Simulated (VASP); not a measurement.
# Nb2CS2 in VASP: a series of runs, part 2 of 3

VASP 6.6.1. The steps go on from the part before.

### Step 3. Work function, PBE

Input file INCAR:

```
SYSTEM = Nb2CS2
PREC = Accurate ; ENCUT = 520
EDIFF = 1E-6 ; ISMEAR = -1
SIGMA = 0.05 ; LREAL = .FALSE.
LASPH = .TRUE. ; NELM = 80
ALGO = Normal ; ISIF = 2
LWAVE = .FALSE. ; LCHARG = .TRUE.
LDIPOL = .TRUE. ; IDIPOL = 3
DIPOL = 0.5 0.5 0.500 ; GGA = PE
LELF = .TRUE. ; LVHAR = .TRUE.
LVACPOTAV = .TRUE.
```

Input file KPOINTS:

```
regular mesh
0
G
  7 7 1
  0 0 0
```

Input file POSCAR:

```
Nb2CS2
1.0
    3.2739968944      0.0000000000      0.0000000000
   -1.6369984472      2.8353644825      0.0000000000
    0.0000000000      0.0000000000     28.7510946000
S Nb C
4 4 2
Direct
    0.0000000000      0.0000000000      0.2608596335
    0.3333333333      0.6666666667      0.4439053461
    0.6666666666      0.3333333333      0.5560946539
    0.0000000000      0.0000000000      0.7391403665
    0.3333333333      0.6666666667      0.3163638173
    0.0000000000      0.0000000000      0.3884011623
    0.0000000000      0.0000000000      0.6115988377
    0.6666666666      0.3333333333      0.6836361827
    0.6666666667      0.3333333333      0.3523824898
    0.3333333333      0.6666666667      0.6476175102
```

Potentials or basis: VASP PAW PBE potentials, release 64 (S, Nb_sv, C).

Started as:

```bash
> cat potpaw_PBE.64/S/POTCAR potpaw_PBE.64/Nb_sv/POTCAR potpaw_PBE.64/C/POTCAR > POTCAR
> mpirun -np 1 vasp_std > vasp.out
```

OUTCAR:

```text
SYSTEM = Nb2CS2
   PREC = Accurate
   ENCUT = 520
   EDIFF = 1E-6
   ISMEAR = -1
   LREAL = .FALSE.
   LASPH = .TRUE.
   NELM = 80
   ISIF = 2
   GGA = PE

 ion  position               nearest neighbor table
   1  0.000  0.000  0.261-   5 2.47   5 2.47   5 2.47
   2  0.333  0.667  0.444-   6 2.47   6 2.47   6 2.47
   3  0.667  0.333  0.556-   7 2.47   7 2.47   7 2.47
   4  0.000  0.000  0.739-   8 2.47   8 2.47   8 2.47
   5  0.333  0.667  0.316-   9 2.16   9 2.16   9 2.16   1 2.47   1 2.47   1 2.47   6 2.80   6 2.80
                             6 2.80
   6  0.000  0.000  0.388-   9 2.16   9 2.16   9 2.16   2 2.47   2 2.47   2 2.47   5 2.80   5 2.80
                             5 2.80
   7  0.000  0.000  0.612-  10 2.16  10 2.16  10 2.16   3 2.47   3 2.47   3 2.47   8 2.80   8 2.80
                             8 2.80
   8  0.667  0.333  0.684-  10 2.16  10 2.16  10 2.16   4 2.47   4 2.47   4 2.47   7 2.80   7 2.80
                             7 2.80
   9  0.667  0.333  0.352-   5 2.16   6 2.16   5 2.16   6 2.16   6 2.16   5 2.16
  10  0.333  0.667  0.648-   7 2.16   8 2.16   8 2.16   7 2.16   8 2.16   7 2.16

  LATTYP: Found a hexagonal cell.
 ALAT       =     3.2739968944
 C/A-ratio  =     8.7816499304

  Lattice vectors:

 A1 = (   3.2739968944,   0.0000000000,   0.0000000000)
 A2 = (  -1.6369984472,   2.8353644825,   0.0000000000)
 A3 = (   0.0000000000,   0.0000000000,  28.7510946000)

Analysis of symmetry for initial positions (statically):
=====================================================================
 Subroutine PRICEL returns:
 Original cell was already a primitive cell.

 Routine SETGRP: Setting up the symmetry group for a
 hexagonal supercell.

 Subroutine GETGRP returns: Found 12 space group operations
 (whereof 12 operations were pure point group operations)
 out of a pool of 24 trial point group operations.

The static configuration has the point symmetry D_3d.

Analysis of symmetry for dynamics (positions and initial velocities):
[... 144 lines left out ...]
 maximum number of plane-waves:      7244
   NGX = 13   NGY = 13   NGZ =107

 dipolmoment           0.000000      0.000000     -0.000000 electrons x Angstroem

 number of electron      83.9999999 magnetization

 dipolmoment           0.000000      0.000000      0.000000 electrons x Angstroem

 Free energy of the ion-electron system (eV)
  ---------------------------------------------------
  ext. energy  EPLUGINS =         0.00000000
  ---------------------------------------------------
  free energy    TOTEN  =       -83.56143674 eV

  energy without entropy =      -83.54906126  energy(sigma->0) =      -83.55524900

 E-fermi :   2.4765     XC(G=0):  -6.8886

 val. band max:        2.2718477675   @ k =   0.1429   0.1429   0.0000
 cond. band min:       2.5277662760   @ k =   0.2857   0.2857   0.0000
 fundamental gap:      0.2559185085
 Fermi energy:         2.4765166166

 k-point     1 :       0.0000    0.0000    0.0000
  band No.  band energies     occupation
      1     -52.7990      2.00000
      2     -52.7990      2.00000
      3     -52.5841      2.00000
      4     -52.5841      2.00000
      5     -29.3531      2.00000
      6     -29.3531      2.00000
[... 413 lines left out ...]
     49       5.5466      0.00000
     50       5.5974      0.00000

------------------------ aborting loop because EDIFF is reached ----------------------------------------

  FORCE on cell =-STRESS in cart. coord.  units (eV):
  Direction    XX          YY          ZZ          XY          YZ          ZX
  --------------------------------------------------------------------------------------
  -------------------------------------------------------------------------------------
  Total       11.5745311     11.5745311     25.8622275      0.0000000      0.0000000     -0.0000000
  in kB       69.4820218     69.4820218    155.2512013      0.0000000      0.0000000     -0.0000000
  external PRESSURE =      98.0717483 kB  Pullay stress =       0.0000000 kB

 VOLUME and BASIS-vectors are now :
 -----------------------------------------------------------------------------
  energy-cutoff  :      520.00
  volume of cell :      266.90
      direct lattice vectors                 reciprocal lattice vectors
     3.273996894  0.000000000  0.000000000     0.305437064  0.176344171  0.000000000
    -1.636998447  2.835364483  0.000000000     0.000000000  0.352688343  0.000000000
     0.000000000  0.000000000 28.751094600     0.000000000  0.000000000  0.034781284

 POSITION                                       TOTAL-FORCE (eV/Angst)
 -----------------------------------------------------------------------------------
      0.00000      0.00000      7.50000        -0.000000      0.000000     -1.035607
     -0.00000      1.89024     12.76276        -0.000000     -0.000000      0.949626
      1.63700      0.94512     15.98833        -0.000000     -0.000000     -0.949626
      0.00000      0.00000     21.25109        -0.000000     -0.000000      1.035607
     -0.00000      1.89024      9.09581         0.000000     -0.000000     -3.551037
      0.00000      0.00000     11.16696        -0.000000     -0.000000      3.567051
      0.00000      0.00000     17.58414        -0.000000     -0.000000     -3.567051
      1.63700      0.94512     19.65529        -0.000000      0.000000      3.551037
      1.63700      0.94512     10.13138        -0.000000     -0.000000     -0.019333
     -0.00000      1.89024     18.61971        -0.000000      0.000000      0.019333
 -----------------------------------------------------------------------------------
    total drift:                                0.000001      0.000000      0.000000

  FREE ENERGIE OF THE ION-ELECTRON SYSTEM (eV)
  ---------------------------------------------------
  free  energy   TOTEN  =       -83.5614367407 eV

  energy  without entropy=      -83.5490612560  energy(sigma->0) =      -83.55524900

 vacuum level on the upper side and lower side of the slab         8.325         8.325
```

OSZICAR:

```text
N       E                     dE             d eps       ncg     rms          rms(c)
DAV:   1     0.928893288288E+03    0.92889E+03   -0.44460E+04   904   0.156E+03
DAV:   2    -0.437790028337E+01   -0.93327E+03   -0.91497E+03  1076   0.567E+02
DAV:   3    -0.865527924256E+02   -0.82175E+02   -0.80994E+02  1184   0.137E+02
[... 19 lines left out ...]
DAV:  23    -0.835614265008E+02   -0.25098E-04   -0.11844E-06   680   0.373E-03    0.115E-03
DAV:  24    -0.835614298619E+02   -0.33611E-05   -0.15512E-07   608   0.292E-03    0.129E-03
DAV:  25    -0.835614325995E+02   -0.27376E-05   -0.11804E-07   616   0.147E-03    0.789E-04
DAV:  26    -0.835614364039E+02   -0.38044E-05   -0.32628E-07   624   0.184E-03    0.581E-04
DAV:  27    -0.835614367407E+02   -0.33679E-06   -0.50804E-08   568   0.124E-03
   1 F= -.83561437E+02 E0= -.83555249E+02  d E =-.123755E-01
```

It took 2.4 min on 1 thread of AMD EPYC 9R45 (Zen 5), shared host; peak memory 0.34 GiB.

Results:

| Item | Value |
| --- | --- |
| Free energy | -83.5614 eV |
| Largest force | 3.567 eV/Å |
| Band gap on the k mesh | none (metal or under the smearing width) |
| Work function of the upper face | 5.85 eV |
| Work function of the lower face | 5.85 eV |

Forces on the atoms (eV/Å):
```
S    0.000  0.000 -1.036
S    0.000  0.000  0.950
S    0.000  0.000 -0.950
S    0.000  0.000  1.036
Nb   0.000  0.000 -3.551
Nb   0.000  0.000  3.567
Nb   0.000  0.000 -3.567
Nb   0.000  0.000  3.551
C    0.000  0.000 -0.019
C    0.000  0.000  0.019
```

Levels at points of the mesh, in eV from the Fermi level:
```tsv
k point	band 39	band 40	band 41	band 42	band 43	band 44	band 45	band 46
(0.00, 0.00, 0.00)	-1.26	-1.17	0.11	0.11	0.14	0.14	0.71	0.84
```

### Step 4. Work function, PBEsol

INCAR, as its differences from that of step 3:

```diff
@@ -8,3 +8,3 @@
 LDIPOL = .TRUE. ; IDIPOL = 3
-DIPOL = 0.5 0.5 0.500 ; GGA = PE
+DIPOL = 0.5 0.5 0.500 ; GGA = PS
 LELF = .TRUE. ; LVHAR = .TRUE.
```

KPOINTS is that of step 3.

POSCAR is that of step 3.

Potentials or basis: VASP PAW PBE potentials, release 64 (S, Nb_sv, C).

Started as:

```bash
> cat potpaw_PBE.64/S/POTCAR potpaw_PBE.64/Nb_sv/POTCAR potpaw_PBE.64/C/POTCAR > POTCAR
> mpirun -np 1 vasp_std > vasp.out
```

OUTCAR:

```text
SYSTEM = Nb2CS2
   PREC = Accurate
   ENCUT = 520
   EDIFF = 1E-6
   ISMEAR = -1
   LREAL = .FALSE.
   LASPH = .TRUE.
   NELM = 80
   ISIF = 2
   GGA = PS

 ion  position               nearest neighbor table
   1  0.000  0.000  0.261-   5 2.47   5 2.47   5 2.47
   2  0.333  0.667  0.444-   6 2.47   6 2.47   6 2.47
   3  0.667  0.333  0.556-   7 2.47   7 2.47   7 2.47
   4  0.000  0.000  0.739-   8 2.47   8 2.47   8 2.47
   5  0.333  0.667  0.316-   9 2.16   9 2.16   9 2.16   1 2.47   1 2.47   1 2.47   6 2.80   6 2.80
                             6 2.80
   6  0.000  0.000  0.388-   9 2.16   9 2.16   9 2.16   2 2.47   2 2.47   2 2.47   5 2.80   5 2.80
                             5 2.80
   7  0.000  0.000  0.612-  10 2.16  10 2.16  10 2.16   3 2.47   3 2.47   3 2.47   8 2.80   8 2.80
[... 636 lines left out ...]
  energy-cutoff  :      520.00
  volume of cell :      266.90
      direct lattice vectors                 reciprocal lattice vectors
     3.273996894  0.000000000  0.000000000     0.305437064  0.176344171  0.000000000
    -1.636998447  2.835364483  0.000000000     0.000000000  0.352688343  0.000000000
     0.000000000  0.000000000 28.751094600     0.000000000  0.000000000  0.034781284

 POSITION                                       TOTAL-FORCE (eV/Angst)
 -----------------------------------------------------------------------------------
      0.00000      0.00000      7.50000         0.000000      0.000000     -0.719087
     -0.00000      1.89024     12.76276        -0.000000     -0.000000      0.722709
      1.63700      0.94512     15.98833         0.000000      0.000000     -0.722709
      0.00000      0.00000     21.25109        -0.000000     -0.000000      0.719087
     -0.00000      1.89024      9.09581         0.000000      0.000000     -3.386252
      0.00000      0.00000     11.16696         0.000000     -0.000000      3.404514
      0.00000      0.00000     17.58414        -0.000000      0.000000     -3.404514
      1.63700      0.94512     19.65529        -0.000000     -0.000000      3.386252
      1.63700      0.94512     10.13138        -0.000000     -0.000000     -0.019550
     -0.00000      1.89024     18.61971        -0.000000      0.000000      0.019550
 -----------------------------------------------------------------------------------
    total drift:                                0.000001      0.000000     -0.000000

  FREE ENERGIE OF THE ION-ELECTRON SYSTEM (eV)
  ---------------------------------------------------
  free  energy   TOTEN  =       -89.3189863308 eV

  energy  without entropy=      -89.3070063352  energy(sigma->0) =      -89.31299633

 vacuum level on the upper side and lower side of the slab         8.292         8.292
```

OSZICAR:

```text
N       E                     dE             d eps       ncg     rms          rms(c)
DAV:   1     0.921701964230E+03    0.92170E+03   -0.44438E+04   904   0.156E+03
DAV:   2    -0.101761077065E+02   -0.93188E+03   -0.91382E+03  1076   0.566E+02
DAV:   3    -0.919188428834E+02   -0.81743E+02   -0.80550E+02  1184   0.136E+02
[... 18 lines left out ...]
DAV:  22    -0.893189655656E+02   -0.13354E-04   -0.45192E-07   640   0.424E-03    0.124E-03
DAV:  23    -0.893189748825E+02   -0.93168E-05   -0.26894E-07   624   0.312E-03    0.139E-03
DAV:  24    -0.893189842841E+02   -0.94016E-05   -0.74012E-07   688   0.325E-03    0.335E-04
DAV:  25    -0.893189862689E+02   -0.19848E-05   -0.11459E-07   600   0.200E-03    0.321E-04
DAV:  26    -0.893189863308E+02   -0.61950E-07   -0.41423E-08   568   0.131E-03
   1 F= -.89318986E+02 E0= -.89312996E+02  d E =-.119800E-01
```

stdout:

```text
POSCAR found type information on POSCAR S NbC
 POSCAR found :  3 types and      10 ions
 scaLAPACK will be used
 -----------------------------------------------------------------------------
[... 23 lines left out ...]
|     Did not find any points to average over, which means that no vacuum     |
|     field-free region was found. Please increase the size of  your cell     |
|     in the dimension of the dipole correction to obtain accurate            |
|     workfunction values.                                                    |
|                                                                             |
 -----------------------------------------------------------------------------
```

It took 2.3 min on 1 thread of AMD EPYC 9R45 (Zen 5), shared host; peak memory 0.35 GiB.

What came out:

```
Free energy                     : -89.3190 eV
Largest force                   : 3.405 eV/Å
Band gap on the k mesh          : none (metal or under the smearing width)
Work function of the upper face : 5.88 eV
Work function of the lower face : 5.88 eV
```

Forces in eV/Å, atoms in the order of the input:
```
S    0.000  0.000 -0.719
S    0.000  0.000  0.723
S    0.000  0.000 -0.723
S    0.000  0.000  0.719
Nb   0.000  0.000 -3.386
Nb   0.000  0.000  3.405
Nb   0.000  0.000 -3.405
Nb   0.000  0.000  3.386
C    0.000  0.000 -0.020
C    0.000  0.000  0.020
```

Caveat: the PAW data sets were made with another functional, which shifts forces and pressure a little.

[end of part 2 of 3]
